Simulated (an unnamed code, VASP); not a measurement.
# AsP: VASP beside the unnamed code, part 2 of 2

Aim: how closely do two programs agree when they are given the same cell, functional and k mesh? Of the first pair: The structure shown is the start of the unnamed-code relaxation below; VASP solves that cell, so the two are compared at the walk's first step.

VASP 6.6.1 and the unnamed code.

So far: The starting structure; the unnamed code: relaxation, PBEsol with D3(BJ); VASP: single point, PBEsol with D3(BJ), start cell, pair 1.

## (3) VASP: single point, PBEsol with D3(BJ), start cell, pair 1 (continued)

Level of this step: PBEsol with D3(BJ); plane waves and PAW (As, P) (VASP).

Numbers of over 12 decimals in the logs are rounded to 6 here.

From OUTCAR (step 3):

```text
ion  position               nearest neighbor table
   1  0.000  0.359  0.569-   3 2.38   3 2.38   2 2.54
   2  0.000  0.544  0.431-   4 2.38   4 2.38   1 2.54
   3  0.500  0.015  0.562-   4 2.22   1 2.38   1 2.38
   4  0.500  0.888  0.438-   3 2.22   2 2.38   2 2.38

  LATTYP: Found a simple orthorhombic cell.
 ALAT       =     3.5133240000
 B/A-ratio  =     1.3239220180
 C/A-ratio  =     4.9486309831

 Subroutine GETGRP returns: Found  4 space group operations
 (whereof  2 operations were pure point group operations)

The static configuration has the point symmetry C_1h.
 The point group associated with its full space group is C_2h.

 Found     16 irreducible k-points:

   k-points           NKPTS =     16   k-points in BZ     NKDIM =     16   number of bands    NBANDS=     16

   dimension x,y,z NGX =    24 NGY =   30 NGZ =  120
   dimension x,y,z NGXF=    48 NGYF=   60 NGZF=  240

   ENCUT  =  400.0 eV  29.40 Ry    5.42 a.u.   5.73  7.59 28.35*2*pi/ulx,y,z

   NELECT =      20.0000    total number of electrons

 k-points in reciprocal lattice and weights: Automatic mesh
   0.00000000  0.00000000  0.00000000       0.028
   0.16666667  0.00000000  0.00000000       0.056
   0.33333333  0.00000000  0.00000000       0.056
   0.50000000  0.00000000  0.00000000       0.028
   0.00000000  0.16666667  0.00000000       0.056
   0.16666667  0.16666667  0.00000000       0.111
   0.33333333  0.16666667  0.00000000       0.111
   0.50000000  0.16666667  0.00000000       0.056
   0.00000000  0.33333333  0.00000000       0.056
[...]
0.33333333  0.50000000  0.00000000       0.056
   0.50000000  0.50000000  0.00000000       0.028

 average (electrostatic) potential at core
       1 -56.5062       2 -56.5062       3 -90.6312       4 -90.6312

 E-fermi :  -1.5842

 k-point     1 :       0.0000    0.0000    0.0000
  band No.  band energies     occupation
    ...
      6      -6.0153      2.00000
      7      -4.9567      2.00000
      8      -3.5180      2.00000
      9      -3.2814      2.00000
     10      -2.0250      2.00000
     11      -1.1004      0.00000
     12      -0.1840      0.00000
     13       0.5395      0.00000
     14       1.2742      0.00000
     15       2.4841      0.00000
    ...

 k-point     2 :       0.1667    0.0000    0.0000
  band No.  band energies     occupation
    ...
      6      -5.9301      2.00000
      7      -5.7635      2.00000
      8      -4.2380      2.00000
      9      -3.3952      2.00000
     10      -2.2314      2.00000
     11      -0.8273      0.00000
     12      -0.0015      0.00000
     13       1.5736      0.00000
     14       1.7846      0.00000
     15       2.3555      0.00000
    ...

 k-point     3 :       0.3333    0.0000    0.0000
  band No.  band energies     occupation
    ...
      6      -6.0314      2.00000
      7      -5.1115      2.00000
      8      -4.4640      2.00000
      9      -3.6722      2.00000
     10      -2.8391      2.00000
     11      -0.9078      0.00000
     12      -0.2615      0.00000
     13       0.2816      0.00000
     14       0.6113      0.00000
     15       1.6927      0.00000
    ...

 Edisp (eV)   -0.71390

  Total      -2.29101    -2.14402    -0.89754     0.00000     0.08045     0.00000
  in kB     -12.91918   -12.09033    -5.06129     0.00000     0.45367     0.00000
  external pressure =      -10.02 kB  Pullay stress =        0.00 kB

  energy-cutoff  :      400.00
  volume of cell :      284.12
      direct lattice vectors                 reciprocal lattice vectors
     3.513324000  0.000000000  0.000000000     0.284630737  0.000000000  0.000000000
     0.000000000  4.651367000  0.000000000     0.000000000  0.214990561  0.000000000
     0.000000000  0.000000000 17.386144000     0.000000000  0.000000000  0.057517066

 POSITION                                       TOTAL-FORCE (eV/Angst)
 -----------------------------------------------------------------------------------
      0.00000      1.66926      9.88614         0.000000     -0.007684     -0.240563
      0.00000      2.53048      7.50000         0.000000      0.007684      0.240563
      1.75666      0.07035      9.76240         0.000000      0.046219     -0.141625
      1.75666      4.12940      7.62375         0.000000     -0.046219      0.141625
 -----------------------------------------------------------------------------------
    total drift:                                0.000000     -0.000005     -0.000004

  FREE ENERGIE OF THE ION-ELECTRON SYSTEM (eV)
  ---------------------------------------------------
  free  energy   TOTEN  =       -21.9519804897 eV

  energy  without entropy=      -21.9519804897  energy(sigma->0) =      -21.95198049

 total charge
# of ion       s       p       d       tot
------------------------------------------
    1        1.291   1.377   0.050   2.718
    2        1.291   1.377   0.050   2.718
    3        1.085   1.349   0.000   2.434
    4        1.085   1.349   0.000   2.434
--------------------------------------------------
tot          4.751   5.453   0.099  10.304

[... 3 further parts left out ...]
```

## (4) Side by side

Known differences besides the potentials themselves: the data sets hold 40 valence electrons in the unnamed code (on its default PAW (the set named soft_2) files) and 20 in VASP; the cutoff is 420 eV in the unnamed code and 400 eV in VASP; the unnamed code makes its cores anew for this functional, VASP keeps those of its PBE data sets. Total energies have different zeros and are not compared.

Forces (eV/Å; atoms numbered as in POSCAR):

```
atom        unnamed x, y, z           VASP x, y, z
 As1  0.000, -0.041, -0.282  0.000, -0.008, -0.241
 As2    0.000, 0.041, 0.282    0.000, 0.008, 0.241
  P3   0.000, 0.085, -0.123   0.000, 0.046, -0.142
  P4   0.000, -0.085, 0.123   0.000, -0.046, 0.142
```

The forces differ by 28 meV/Å r.m.s., which is 24.0 % of the r.m.s. force of 0.116 eV/Å (both taken over all components). Where the cell holds vacuum, a pressure given here is an average over it and none of the material.

## (5) the unnamed code: relaxation, PBEsol with D3(BJ)

This run makes the geometry at which the two programs are then compared.

The structure compared here is the end of the unnamed-code relaxation.

This is the run of step 2 again, met here at its other cell.

## (6) VASP: single point, PBEsol with D3(BJ), cell relaxed in part, pair 2

The same cell, functional, mesh and smearing now go to VASP, with its own data sets.

Contents of INCAR:

```
SYSTEM = AsP
PREC = Accurate
ENCUT = 500
EDIFF = 1E-06
NELM = 120
ISMEAR = -1
SIGMA = 0.02
LREAL = .FALSE.
ALGO = Normal
GGA = PS
IVDW = 12
NBANDS = 16
LORBIT = 11
LWAVE = .FALSE.
LCHARG = .FALSE.
ISIF = 2
LASPH = .TRUE.
GGA_COMPAT = .FALSE.
```

Contents of POSCAR:

```
AsP
1.0
    3.5196375436      0.0000000000      0.0000000000
    0.0000000000      4.1337274079      0.0000000000
    0.0000000000      0.0000000000     17.3861444872
As P
2 2
Direct
    0.0000000000      0.3812974258      0.5700008136
    0.0000000000      0.5216076357      0.4299991864
    0.5000000000      0.9992495788      0.5620869200
    0.5000000000      0.9036554827      0.4379130800
```

Contents of KPOINTS:

```
Automatic mesh
0
Gamma
6 6 1
0 0 0
```

The projector-augmented-wave data sets are As and P (PBE family, release 64).

On the command line:

```console
$ mpirun -np 1 vasp_std
```

The program printed:

```text
[banner, memory and clock lines left out]
running    1 mpi-ranks, on    1 nodes
[...]
[... a notice as in an earlier step ...]

 LDA part: xc-table for (Slater+PW92), standard interpolation
 POSCAR, INCAR and KPOINTS ok, starting setup
[...]
entering main loop
       N       E                     dE             d eps       ncg     rms          rms(c)
DAV:   1     0.127595927734E+03    0.12760E+03   -0.64505E+03   512   0.874E+02
DAV:   2    -0.764519055365E+01   -0.13524E+03   -0.12900E+03   776   0.159E+02
DAV:   3    -0.211943865709E+02   -0.13549E+02   -0.13488E+02   688   0.593E+01
DAV:   4    -0.214848085070E+02   -0.29042E+00   -0.28979E+00   680   0.106E+01
[...]
DAV:  20    -0.212543471006E+02   -0.61824E-05   -0.62558E-07   528   0.170E-03    0.358E-04
DAV:  21    -0.212543490873E+02   -0.19867E-05   -0.15714E-07   520   0.818E-04    0.879E-05
DAV:  22    -0.212543493065E+02   -0.21918E-06   -0.10054E-08   456   0.335E-04
   1 F= -.22056218E+02 E0= -.22055396E+02  d E =-.164260E-02
```

OUTCAR, selected parts (step 6):

```text
 Edisp (eV)   -0.80187

  Total       0.19771     0.10140     0.06986     0.00000    -0.03197     0.00000
  in kB       1.25226     0.64227     0.44246     0.00000    -0.20247     0.00000
  external pressure =        0.78 kB  Pullay stress =        0.00 kB

 POSITION                                       TOTAL-FORCE (eV/Angst)
 -----------------------------------------------------------------------------------
      0.00000      1.57618      9.91012         0.000000      0.012152      0.045964
      0.00000      2.15618      7.47603         0.000000     -0.012152     -0.045964
      1.75982      4.13063      9.77252         0.000000     -0.028318     -0.009463
      1.75982      3.73547      7.61362         0.000000      0.028318      0.009463
 -----------------------------------------------------------------------------------
    total drift:                               -0.000000      0.000002      0.000003

  FREE ENERGIE OF THE ION-ELECTRON SYSTEM (eV)
  ---------------------------------------------------
  free  energy   TOTEN  =       -22.0562175667 eV

  energy  without entropy=      -22.0545749716  energy(sigma->0) =      -22.05539627

[... 1 part as in an earlier step ...]

[... 2 further parts left out ...]
[key lines of the parts left out:]
E-fermi :  -0.8989
```

## (7) Side by side

What differs besides the data sets and the points named for the pairs above, as far as they apply: the data sets hold 40 valence electrons in the unnamed code (on its default PAW (the set named soft_2) files) and 20 in VASP; the cutoff is 420 eV in the unnamed code and 500 eV in VASP; the unnamed code's pressure holds a Pulay correction, VASP's none. Total energies have different zeros and are not compared.

Compared:

```
      quantity  unnamed  VASP  difference
pressure (GPa)   -0.01  0.08       -0.09
```

Forces (eV/Å; atoms numbered as in POSCAR):

```
atom        unnamed x, y, z           VASP x, y, z
 As1   0.000, -0.020, 0.000    0.000, 0.012, 0.046
 As2    0.000, 0.020, 0.000  0.000, -0.012, -0.046
  P3    0.000, 0.009, 0.006  0.000, -0.028, -0.009
  P4  0.000, -0.009, -0.006    0.000, 0.028, 0.009
```

The forces differ by 28 meV/Å r.m.s., which is 122.7 % of the r.m.s. force of 0.023 eV/Å (both taken over all components). Where the cell holds vacuum, a pressure given here is an average over it and none of the material.

## (8) Outcome

```
r.m.s. force difference (single point, PBEsol with D3(BJ), start cell, pair 1)           : 28 meV/Å
r.m.s. force difference (single point, PBEsol with D3(BJ), cell relaxed in part, pair 2) : 28 meV/Å
```

What this shows: The r.m.s. force difference is 28 meV/Å (single point, PBEsol with D3(BJ), cell relaxed in part, pair 2), beyond the 12 meV/Å picked in this series as the mark of a large difference. The data sets hold unlike numbers of valence electrons (40 in the unnamed code and 20 in VASP), so part of the differences may come from the potentials. What causes the difference of the single point, PBEsol with D3(BJ), start cell, pair 1 pair stays open here. What causes the difference of the single point, PBEsol with D3(BJ), cell relaxed in part, pair 2 pair stays open here. How closely two codes agree says nothing of how well the functional describes the real material.

[Lines on the potential files, build, host, timing and source positions are cut from VASP's logs without a mark.]

[Logs are printed without paths, hosts, clocks, repeated set-up lines and the standing remarks that a program may print on its own settings, such as how far it seeks lower states.]

[Hosts, paths, dates, database ids (printed as entryN), source tags and the programs' standing remarks are cut or masked in the printed files.]

[VASP runs that did not converge can be left out without a line of their own.]
